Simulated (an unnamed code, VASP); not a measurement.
# MoSe2 in two plane-wave programs

One calculation is typed for both programs; each brings its own data sets. How far apart do they land? The two relaxations start from unlike cells of this crystal (the structure described is the unnamed code's start), so only their ends are compared.

Calculated with the unnamed code; plane waves, with VASP 6.6.1 beside it; PBE.

## (1) The starting structure

Symmetry: P6_3/mmc, No. 194, hexagonal system. Conventional cell: a = 3.288 Å, b = 3.288 Å, c = 12.900 Å, α = 90.00°, β = 90.00°, γ = 120.00°. Nearest to Mo lie 6 Se at 2.53 Å. Nearest to Se lie 3 Mo at 2.53 Å. Farther neighbours and most contacts between anions are not listed.

As a file:

```cif
data_structure
_symmetry_space_group_name_H-M 'P 1'
_symmetry_Int_Tables_number 1
_cell_length_a 3.2880
_cell_length_b 3.2880
_cell_length_c 12.9000
_cell_angle_alpha 90.000
_cell_angle_beta 90.000
_cell_angle_gamma 120.000
_cell_volume 120.78
loop_
_atom_site_label
_atom_site_type_symbol
_atom_site_fract_x
_atom_site_fract_y
_atom_site_fract_z
_atom_site_occupancy
Mo1 Mo 0.33333 0.66667 0.25000 1
Mo2 Mo 0.66667 0.33333 0.75000 1
Se3 Se 0.33333 0.66667 0.62033 1
Se4 Se 0.66667 0.33333 0.12033 1
Se5 Se 0.33333 0.66667 0.87967 1
Se6 Se 0.66667 0.33333 0.37967 1
```

## (2) the unnamed code: relaxation of cell and atoms, PBE

The unnamed code runs on its default PAW (the set named soft_2) files.

The relaxed volume is the usual yardstick between codes: in a stiff, nearly cubic crystal its relative difference is about their pressure difference at one cell divided by the bulk modulus.

Contents of input.yaml:

```yaml
crystal:
  lattice:
    - [3.2880002727, 0.0, 0.0]
    - [-1.6440001364, 2.8474917638, 0.0]
    - [0.0, 0.0, 12.9]
  atoms:
    - { symbol: Mo, position: [0.3333333333, 0.6666666667, 0.25] }
    - { symbol: Mo, position: [0.6666666667, 0.3333333333, 0.75] }
    - { symbol: Se, position: [0.3333333333, 0.6666666667, 0.6203337893] }
    - { symbol: Se, position: [0.6666666667, 0.3333333333, 0.1203337893] }
    - { symbol: Se, position: [0.3333333333, 0.6666666667, 0.8796662107] }
    - { symbol: Se, position: [0.6666666667, 0.3333333333, 0.3796662107] }
kpoints:
  mp_grid: { grid: [9, 9, 2] }
hamiltonian:
  xc: pbe
scf:
  occupations: { method: gaussian, width: 0.01 }
output:
  forces: true
  stress: true
  eigenvalues: true
relax:
  adjacent_minimum: "off"
  f_tol: 0.001
  max_steps: 60
  cell: { stress_tol: 0.01 }
```

Launch:

```
> dft run input.yaml --threads 4 --pin off --max-ram 9216MiB --backend cpu --events-out ev --progress --plain --runs-dir out
```

Numbers of over 12 decimals in the logs are rounded to 6 here.

Output:

```text
Engine: dft, aarch64-unknown-linux-gnu
Pseudopotentials: kind: paw
Pseudopotential: Mo, paw, valence charge 14, recommended cutoff 420 eV (normal), Mo.paw
Pseudopotential: Se, paw, valence charge 16, recommended cutoff 420 eV (normal), Se.paw
Functional definition: PBE
  parameter kappa = 0.804
  parameter beta = 0.066725
  exchange = pbe_x(kappa = kappa, mu = beta*pi^2/3)
  correlation = pbe_c(beta = beta)
Crystal: 6 atoms, lattice volume = 120.777 Å³
Basis set: ecut = 420 eV, 2395 PW (Γ), exchange–correlation on 48×48×180 points (8 copies of the dense FFT grid, shifted against one another)
Bands: 56, of which v1, the nominal top of the filled ones, is band 46 counted from 1 (45 counted from 0)
Symmetry: 24 space group operations
Space group: P63/mmc (ITA 194), of the structure as read, at distance tolerance 4.9e-5 Å
k-points: 24 of 162
Non-local potential: Mo, projectors of the file, l = 0: 3, l = 1: 2, l = 2: 2, l = 3: 1
Non-local potential: Se, projectors of the file, l = 0: 2, l = 1: 2, l = 2: 3, l = 3: 1
PAW form: soft (Blöchl's): semilocal exchange-correlation on the pseudo side does not see the compensation charge
PAW one-centre angular grid: Mo, 590 points (default); XC on 64 Gauss nodes
PAW one-centre angular grid: Se, 590 points (default); XC on 64 Gauss nodes
Initial density: superposition of atomic densities (neutral atoms: chi_scale 0, normalization atom), corrected by the library's trained network
Initial wavefunctions: pseudopotential atomic-orbital guess
Functional: x = pbe(κ = 0.804, μ = 0.219515), c = pbe(β = 0.066725)
SCF iter   1: F=—  HF=-31792.335962 eV  |F-HF|=—  |Δ(HF+E_count)|=         —  Δρ=4.98e-3  dr2=1.39e-2  ethr=1.77e-3  ⟨swp⟩=6.5  Hψ=4722  notcnv=0  defer=1
preconditioner: auto → Resta (q_TF=auto, 2.607 Å⁻¹)  ε∞=6.6  [insulator: Δε(μ)=0.917 eV  Ē_g=8.598 eV  σ=0.010 eV  W_gap=1.00  n_scr=40 (ndim 8)  ℏωp=20.3 eV  f_vac=0.040  D(μ)=0.00/eV (n_scr^D=0)  ε∞_Penn≈6.6]
SCF iter   2: F=—  HF=-31792.344731 eV  |F-HF|=—  |Δ(HF+E_count)|=   8.77e-3  Δρ=2.85e-3  dr2=3.35e-3  ethr=1.51e-5  ⟨swp⟩=2.0  Hψ=2183  notcnv=0  defer=48
SCF iter   3: F=—  HF=-31792.347616 eV  |F-HF|=—  |Δ(HF+E_count)|=   2.89e-3  Δρ=1.48e-3  dr2=1.13e-3  ethr=3.64e-6  ⟨swp⟩=2.0  Hψ=1782  notcnv=0  defer=48
SCF iter   4: F=—  HF=-31792.348711 eV  |F-HF|=—  |Δ(HF+E_count)|=   1.09e-3  Δρ=1.03e-4  dr2=7.76e-6  ethr=1.22e-6  ⟨swp⟩=2.0  Hψ=1888  notcnv=0  defer=48
SCF iter   5: F=—  HF=-31792.348680 eV  |F-HF|=—  |Δ(HF+E_count)|=   3.11e-5  Δρ=4.44e-5  dr2=2.05e-6  ethr=8.44e-9  ⟨swp⟩=2.0  Hψ=2352  notcnv=0  defer=48
SCF iter   6: F=—  HF=-31792.348681 eV  |F-HF|=—  |Δ(HF+E_count)|=   1.48e-6  Δρ=1.20e-5  dr2=2.59e-7  ethr=2.23e-9  ⟨swp⟩=2.0  Hψ=2351  notcnv=0  defer=48
SCF iter   7: F=-31792.348681 eV  HF=-31792.348681 eV  |F-HF|=2.17e-8  |Δ(HF+E_count)|=   1.19e-7  Δρ=4.65e-6  dr2=4.06e-8  ethr=1.09e-10  ⟨swp⟩=8.6  Hψ=4603  notcnv=0
SCF 1 converged in 7 iterations: F = -31792.348681 eV  dr2 = 4.06e-8
  greatest PAW one-centre occupation: 1.000 electrons in one spin orbital (limit 2), on the Se atom at site 4 (counted from 0), in its partial waves of l = 2
relax step   1: F+E_penalty+E_count = -31792.34868136 eV  Δ(F+E_penalty+E_count) = +0.000e0 eV  max|allowed force component| = 4.003e-4 eV/Å  Δτ_max = 0.0000 Å  P = +2.930 GPa  Ω = 120.777 Å³  (7 SCF iters, dr2 threshold 1.00e-7 eV, accepted)
[...]
relax step  16: F+E_penalty+E_count = -31792.46461157 eV  Δ(F+E_penalty+E_count) = +2.304e-5 eV  max|allowed force component| = 6.482e-5 eV/Å  Δτ_max = 0.0017 Å  P = +0.000 GPa  Ω = 144.985 Å³  energy of the carried Pulay correction = -8.861e-4 eV  (10 SCF iters, accepted)
[...]
relax step  17: F+E_penalty+E_count = -31792.46537243 eV  Δ(F+E_penalty+E_count) = -7.609e-4 eV  max|allowed force component| = 1.653e-5 eV/Å  Δτ_max = 0.0000 Å  P = -0.005 GPa  Ω = 144.985 Å³  stress off target by 5.48e-3 GPa  SCF on the basis re-selected at this cell (its energy is not comparable with the rows above)  (10 SCF iters)
basis re-selected at this cell: Δ(F+E_penalty+E_count) = -7.609e-4 eV, ΔP = -0.005 GPa vs the last step (what re-selecting the basis moved, of the pressure what is left beyond the Pulay correction that the steps carried, after the strain that the cell walked since its last selection, with what the two solves' SCF thresholds leave and, on support functions, any second-order correction that the steps lacked; it is no measure of the basis error at this ecutwfc). The dense FFT grid was sized anew with the basis: this SCF ran on 24×24×108 points, the steps before it on 24×24×100, so part of this shift can come from that change (see relax.cell in the input reference). [rest of the remark cut]
SCF converged after 10 iterations
Free energy (F): -31792.465372 eV
Harris-Foulkes:  -31792.465372 eV  (|F-HF|=7.28e-12)
Internal energy: -31792.465372 eV  (E = F + TS)
E sigma→0 (E₀):  -31792.465372 eV
Fermi energy:    9.917091 eV
--- Per-component energies (eV) ---
  E_band       = -1888.220469
  E_kinetic    = 1356.072408
  E_local      = -15614.059625  (includes V_loc(G=0)·N_el)
  E_nonlocal   = -2095.875486
  E_hartree    = 7365.159340
  E_xc         = -784.375387
  E_vxc        = -851.504665  (∫ρ·V_xc dr)
  E_paw        = -14048.360541  (= ΣΔE_a)
  E_vpaw       = 586.830496  (= ΣTr[D̂ρ^β])
  E_aug_tail   = -0.002249  (compensation charges beyond the density's cutoff)
  E_ewald      = -7971.023832
  E_smearing   = -0.000000  (= −TS)
  E_closure    = -0.000000  (closes the sum)
  Σ components = -31792.465372   (vs F -31792.465372, Δ=0.00e0)
--- Forces (eV/Å), atoms counted from 1 ---
  atom   1  Mo     0.00000000    -0.00000000    -0.00000000
  atom   2  Mo    -0.00000000     0.00000000     0.00000000
  atom   3  Se     0.00000000    -0.00000000     0.00001653
  atom   4  Se    -0.00000000     0.00000000     0.00001653
  atom   5  Se     0.00000000    -0.00000000    -0.00001653
  atom   6  Se    -0.00000000     0.00000000    -0.00001653
  max |Σ_I F_I| component: 1.73e-17 eV/Å
--- Stress (GPa, compression-positive) ---
       -0.005476       0.000000      -0.000000
        0.000000      -0.005476      -0.000000
       -0.000000      -0.000000      -0.004390
  P = ⅓ Tr σ = -0.0051 GPa (-0.051 kbar)
--- Band table (eV; the first three rows and the last of 24) ---
  k-point 0: bands = [... 42 lower, 8.0331, 8.0331, 8.7296, 9.1671, 12.0060, 12.0060, 12.0128, 12.0128, ... 6 higher]
  k-point 1: bands = [... 42 lower, 8.0313, 8.0313, 9.0056, 9.0056, 12.0093, 12.0093, 12.0093, 12.0093, ... 6 higher]
  k-point 2: bands = [... 42 lower, 8.0999, 8.4066, 8.7143, 9.0361, 11.5371, 11.5884, 11.6644, 11.7398, ... 6 higher]
  k-point 23: bands = [... 42 lower, 7.0768, 7.0768, 9.1845, 9.1845, 10.6321, 10.6321, 11.7625, 11.7625, ... 6 higher]
--- Relaxed structure (15 steps of the walk, 14 accepted, 2 SCFs on fresh bases) ---
  F+E_penalty+E_count = -31792.46537243 eV   max|allowed force component| = 1.653e-5 eV/Å   (the final SCF, on the basis selected at the relaxed cell)
  cell:  # Å, volume = 144.9851 Å³
    - [3.320618, 2.915389612113839e-11, 0]
    - [-1.660309, 2.875740, 9.847073857527671e-18]
    - [0, 4.461022657816061e-17, 15.182907]
  atoms:
    - { symbol: Mo, position: [0.333333, 0.666667, 0.250000] }
    - { symbol: Mo, position: [0.666667, 0.333333, 0.750000] }
    - { symbol: Se, position: [0.333333, 0.666667, 0.640084] }
    - { symbol: Se, position: [0.666667, 0.333333, 0.140084] }
    - { symbol: Se, position: [0.333333, 0.666667, 0.859916] }
    - { symbol: Se, position: [0.666667, 0.333333, 0.359916] }
```

It took 38 s on 4 threads of Arm Neoverse V2, shared host; peak memory 0.6 GiB.

## (3) VASP: relaxation of cell and atoms, PBE

Its own start cell and the same functional, mesh and smearing now go to VASP, with its own data sets.

Lines of VASP's logs that name or quote its potential files are left out.

Contents of INCAR:

```
SYSTEM = MoSe2
PREC = Accurate
ENCUT = 500
EDIFF = 1E-07
NELM = 120
ISMEAR = 0
SIGMA = 0.01
LREAL = .FALSE.
ALGO = Normal
GGA = PE
NBANDS = 32
LASPH = .TRUE.
LORBIT = 11
LWAVE = .FALSE.
LCHARG = .FALSE.
ISIF = 3
IBRION = 2
NSW = 80
EDIFFG = -0.005
GGA_COMPAT = .FALSE.
NELMIN = 4
EFERMI = MIDGAP
KPAR = 2
```

Contents of POSCAR:

```
MoSe2
1.0
    3.3228422447      0.0000000000      0.0000000000
   -1.6614211224      2.8776662829      0.0000000000
    0.0000000000      0.0000000000     14.4096553643
Mo Se
2 4
Direct
    0.3333333333      0.6666666667      0.2500000000
    0.6666666667      0.3333333333      0.7500000000
    0.3333333333      0.6666666667      0.6340964618
    0.6666666667      0.3333333333      0.1340964618
    0.3333333333      0.6666666667      0.8659035382
    0.6666666667      0.3333333333      0.3659035382
```

Contents of KPOINTS:

```
Automatic mesh
0
Gamma
9 9 2
0 0 0
```

Potentials, in the order of the species: Mo_sv and Se (PBE family, release 64).

Launch:

```
> mpirun -np 2 vasp_std
```

Output:

```text
[banner, memory and clock lines left out]
running    2 mpi-ranks, on    1 nodes
 distrk:  each k-point on    1 cores,    2 groups
 distr:  one band on    1 cores,    1 groups

 POSCAR found type information on POSCAR MoSe
 POSCAR found :  2 types and       6 ions
 LDA part: xc-table for (Slater+PW92), standard interpolation
 POSCAR, INCAR and KPOINTS ok, starting setup
 FFT: planning ... GRIDC
 FFT: planning ... GRID_SOFT
 FFT: planning ... GRID
 WAVECAR not read
 entering main loop
       N       E                     dE             d eps       ncg     rms          rms(c)
DAV:   1     0.422420450659E+03    0.42242E+03   -0.28222E+04  1800   0.145E+03
DAV:   2    -0.176948599899E+02   -0.44012E+03   -0.42859E+03  1872   0.359E+02
DAV:   3    -0.414854704220E+02   -0.23791E+02   -0.23552E+02  1968   0.715E+01
DAV:   4    -0.420466744076E+02   -0.56120E+00   -0.55918E+00  1864   0.105E+01
DAV:   5    -0.420626435828E+02   -0.15969E-01   -0.15958E-01  2088   0.149E+00    0.239E+01
DAV:   6    -0.408180370198E+02    0.12446E+01   -0.15830E+01  1664   0.207E+01    0.740E+00
DAV:   7    -0.403519832385E+02    0.46605E+00   -0.99621E+00  1728   0.146E+01    0.644E+00
DAV:   8    -0.399821139995E+02    0.36987E+00   -0.13668E+00  1856   0.620E+00    0.163E+00
DAV:   9    -0.399836956001E+02   -0.15816E-02   -0.14077E-01  1888   0.183E+00    0.951E-01
DAV:  10    -0.399793801431E+02    0.43155E-02   -0.26254E-02  1880   0.971E-01    0.151E-01
DAV:  11    -0.399797579485E+02   -0.37781E-03   -0.12057E-03  1952   0.181E-01    0.570E-02
DAV:  12    -0.399798143969E+02   -0.56448E-04   -0.35811E-04  1912   0.108E-01    0.184E-02
DAV:  13    -0.399798512179E+02   -0.36821E-04   -0.67069E-05  1784   0.394E-02    0.131E-02
DAV:  14    -0.399798561670E+02   -0.49491E-05   -0.16324E-05  1968   0.196E-02    0.257E-03
DAV:  15    -0.399798563456E+02   -0.17854E-06   -0.51332E-07  1680   0.321E-03    0.308E-03
DAV:  16    -0.399798564362E+02   -0.90670E-07   -0.31512E-07  1496   0.247E-03
   1 F= -.39979856E+02 E0= -.39979856E+02  d E =-.399799E+02
[... from here on, the cycles between the ionic steps are left out ...]
   2 F= -.39979899E+02 E0= -.39979899E+02  d E =-.421090E-04
   3 F= -.39979899E+02 E0= -.39979899E+02  d E =-.428669E-04
   4 F= -.39979939E+02 E0= -.39979939E+02  d E =-.397413E-04
  12 F= -.39981404E+02 E0= -.39981404E+02  d E =-.109853E-02
  13 F= -.39982092E+02 E0= -.39982092E+02  d E =-.178611E-02
  14 F= -.39982242E+02 E0= -.39982242E+02  d E =-.193641E-02
  15 F= -.39982352E+02 E0= -.39982352E+02  d E =-.204657E-02
  16 F= -.39982345E+02 E0= -.39982345E+02  d E =-.203963E-02
  17 F= -.39982355E+02 E0= -.39982355E+02  d E =-.993635E-05
  18 F= -.39982404E+02 E0= -.39982404E+02  d E =-.590410E-04
  19 F= -.39982414E+02 E0= -.39982414E+02  d E =-.977994E-05
 trial-energy change:   -0.000010  1 .order   -0.000008   -0.000055    0.000040
 step:   0.6410(harm=  0.6087)  dis= 0.00010  next Energy=   -39.982422 (dE=-0.174E-04)
 bond charge predicted
       N       E                     dE             d eps       ncg     rms          rms(c)
DAV:   1    -0.399824757426E+02   -0.61783E-04   -0.16479E-03  1560   0.268E-01    0.435E-02
DAV:   2    -0.399824392783E+02    0.36464E-04   -0.26350E-04  1912   0.878E-02    0.253E-02
DAV:   3    -0.399824259265E+02    0.13352E-04   -0.60285E-05  1728   0.378E-02    0.105E-02
DAV:   4    -0.399824219225E+02    0.40040E-05   -0.16149E-05  1720   0.197E-02    0.383E-03
DAV:   5    -0.399824218942E+02    0.28306E-07   -0.70830E-07  1696   0.375E-03
  20 F= -.39982422E+02 E0= -.39982422E+02  d E =-.176444E-04
 curvature:  -0.43 expect dE=-0.181E-05 dE for cont linesearch -0.157E-06
 trial: gam= 0.00000 g(F)=  0.167E-06 g(S)=  0.408E-05 ort =-0.524E-05 (trialstep = 0.966E+00)
 search vector abs. value=  0.425E-05
 reached required accuracy - stopping structural energy minimisation
```

[end of part 1 of 2]

[Lines on the potential files, build, host, timing and source positions are cut from VASP's logs without a mark.]

[Logs are printed without paths, hosts, clocks, repeated set-up lines and the standing remarks that a program may print on its own settings, such as how far it seeks lower states.]

[Hosts, paths, dates, database ids (printed as entryN), source tags and the programs' standing remarks are cut or masked in the printed files.]

[VASP runs that did not converge can be left out without a line of their own.]
